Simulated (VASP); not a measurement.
# LaHg2 (P-3m1) in VASP: further runs, part 2 of 2

VASP 6.6.1. Earlier steps stand in the parts before.

## Step 4: Electric field gradients, PBEsol (26.18 Å³/atom)

This run uses another cell than the first one, of 26.18 Å³/atom.

Contents of INCAR:

```
ALGO = Normal ; EDIFF = 1E-8
ENCUT = 520 ; GGA = PS
ISIF = 2 ; ISMEAR = -1
LASPH = True ; LCHARG = False
LEFG = True ; LREAL = False
LWAVE = False ; NBANDS = 24
NELM = 60 ; PREC = Accurate
SIGMA = 0.03
```

Contents of KPOINTS:

```
k-points
0
Gamma
  10 10 11
```

Contents of POSCAR:

```
LaHg2
1.0
    4.9764802630      0.0000000000      0.0000000000
   -2.4882401315      4.3097583291      0.0000000000
    0.0000000000      0.0000000000      3.6621263349
La Hg
1 2
Direct
    0.0000000000      0.0000000000      0.0000000000
    0.3333333333      0.6666666667      0.4500000000
    0.6666666667      0.3333333333      0.5500000000
```

Potentials or basis: VASP PAW PBE potentials, release 64 (La, Hg).

Started as:

```console
> cat potpaw_PBE.64/La/POTCAR potpaw_PBE.64/Hg/POTCAR > POTCAR
> mpirun -np 1 vasp_std > vasp.out
```

OUTCAR:

```text
EDIFF = 1E-8
   ENCUT = 520
   GGA = PS
   ISIF = 2
   ISMEAR = -1
   LASPH = True
   LREAL = False
   NELM = 60
   PREC = Accurate

 ion  position               nearest neighbor table
   1  0.000  0.000  0.000-   2 3.31   3 3.31   2 3.31   3 3.31   3 3.31   2 3.31   3 3.51   2 3.51
                             2 3.51   3 3.51   3 3.51   2 3.51
   2  0.333  0.667  0.450-   3 2.90   3 2.90   3 2.90   1 3.31   1 3.31   1 3.31   1 3.51   1 3.51
                             1 3.51
   3  0.667  0.333  0.550-   2 2.90   2 2.90   2 2.90   1 3.31   1 3.31   1 3.31   1 3.51   1 3.51
                             1 3.51

  LATTYP: Found a hexagonal cell.
 ALAT       =     4.9764802630
 C/A-ratio  =     0.7358868400

  Lattice vectors:

 A1 = (   4.9764802630,   0.0000000000,   0.0000000000)
 A2 = (  -2.4882401315,   4.3097583291,   0.0000000000)
 A3 = (   0.0000000000,   0.0000000000,   3.6621263349)

Analysis of symmetry for initial positions (statically):
=====================================================================
 Subroutine PRICEL returns:
[... 848 lines left out ...]

 POSITION                                       TOTAL-FORCE (eV/Angst)
 -----------------------------------------------------------------------------------
      0.00000      0.00000      0.00000        -0.000000      0.000000      0.000000
     -0.00000      2.87317      1.64796         0.000000      0.000000      0.271728
      2.48824      1.43659      2.01417        -0.000000      0.000000     -0.271728
 -----------------------------------------------------------------------------------
    total drift:                                0.000000     -0.000000      0.000000

  FREE ENERGIE OF THE ION-ELECTRON SYSTEM (eV)
  ---------------------------------------------------
  free  energy   TOTEN  =        -8.1694816456 eV

  energy  without entropy=       -8.1619869052  energy(sigma->0) =       -8.16573428

 Electric field gradients (V/A^2)
---------------------------------------------------------------------
 ion       V_xx      V_yy      V_zz      V_xy      V_xz      V_yz
---------------------------------------------------------------------
   1     -38.034   -38.033    76.068     0.000     0.000    -0.000
   2    -134.351  -134.351   268.702     0.000    -0.000     0.000
   3    -134.351  -134.351   268.702     0.000    -0.000     0.000
---------------------------------------------------------------------

 Electric field gradients after diagonalization (V/A^2)
 (convention: |V_zz| > |V_xx| > |V_yy|)
----------------------------------------------------------------------
 ion       V_xx      V_yy      V_zz     asymmetry (V_yy - V_xx)/ V_zz
----------------------------------------------------------------------
   1     -38.034   -38.033    76.068       0.000
   2    -134.351  -134.351   268.702       0.000
   3    -134.351  -134.351   268.702       0.000
----------------------------------------------------------------------

           NMR quadrupolar parameters

 Cq : quadrupolar parameter    Cq=e*Q*V_zz/h
 eta: asymmetry parameters     (V_yy - V_xx)/ V_zz
 Q  : nuclear electric quadrupole moment in mb (millibarn)
----------------------------------------------------------------------
 ion       Cq(MHz)       eta       Q (mb)
----------------------------------------------------------------------
   1       0.184       0.000       1.000
   2       0.650       0.000       1.000
   3       0.650       0.000       1.000
----------------------------------------------------------------------
```

stdout:

```text
POSCAR found type information on POSCAR LaHg
 POSCAR found :  2 types and       3 ions
 scaLAPACK will be used
 -----------------------------------------------------------------------------
|                                                                             |
|                                                                             |
|     You enforced a specific xc type in the INCAR file but a different       |
|     I HOPE YOU KNOW WHAT YOU ARE DOING!                                     |
|                                                                             |
 -----------------------------------------------------------------------------

 LDA part: xc-table for (Slater+PW92), standard interpolation
 POSCAR, INCAR and KPOINTS ok, starting setup
 FFT: planning ... GRIDC
 FFT: planning ... GRID_SOFT
 FFT: planning ... GRID
 WAVECAR not read
 entering main loop
ion   1

ion   2

ion   3
```

Wall time 2.4 min (1 thread of Intel Xeon 6975P-C (Granite Rapids), shared host); peak memory 0.39 GiB.

What came out:

| Quantity | Value |
| --- | --- |
| Free energy | -8.1695 eV |
| Pressure | -1.2 GPa |
| Largest force | 0.272 eV/Å |
| Band gap on the k mesh | zero (an odd number of electrons rules out a gap without spin polarisation) |
| Largest electric field gradient by atom | La +76.1; Hg +268.7 V/Å² |

Forces in eV/Å, atoms in the order of the input:
```
La   0.000  0.000  0.000
Hg   0.000  0.000  0.272
Hg   0.000  0.000 -0.272
```

Electric field gradients, principal values (V/Å²):
| atom | least | middle | greatest (by size) |
| --- | --- | --- | --- |
| 1 La | -38.033 | -38.034 | 76.068 |
| 2 Hg | -134.351 | -134.351 | 268.702 |
| 3 Hg | -134.351 | -134.351 | 268.702 |

Caveat: without QUAD_EFG the Cq values of the log hold for a quadrupole moment of 1 mb, not for the nuclei; the PAW data sets were made with another functional, which shifts forces and pressure a little; spin-orbit coupling is left out, which moves the levels of the heavy elements.

## Step 5: Summary

| cell | gap on the mesh (eV) | pressure (GPa) | largest force (eV/Å) |
| --- | --- | --- | --- |
| a = 4.859, b = 4.859, c = 3.575 Å, angles 90.0, 90.0, 120.0°, 3 atoms | none | 4.2 | 0.31 |
| a = 4.927, b = 4.927, c = 3.626 Å, angles 90.0, 90.0, 120.0°, 3 atoms | none | 0.8 | 0.29 |
| a = 4.976, b = 4.976, c = 3.662 Å, angles 90.0, 90.0, 120.0°, 3 atoms | none | -1.2 | 0.27 |

Alike in all rows: task electric field gradients; level PBEsol; potentials or basis VASP PAW PBE potentials, release 64 (La, Hg); no spin polarisation; k mesh 10 × 10 × 11; cutoff (eV) 520; smearing fermi-dirac 0.03 eV.

Caveats: the PAW data sets were made with another functional, which shifts forces and pressure a little; spin-orbit coupling is left out, which moves the levels of the heavy elements; the cell stands under pressure (at least some runs).

Absolute energies hang on the potentials; compare differences alone.
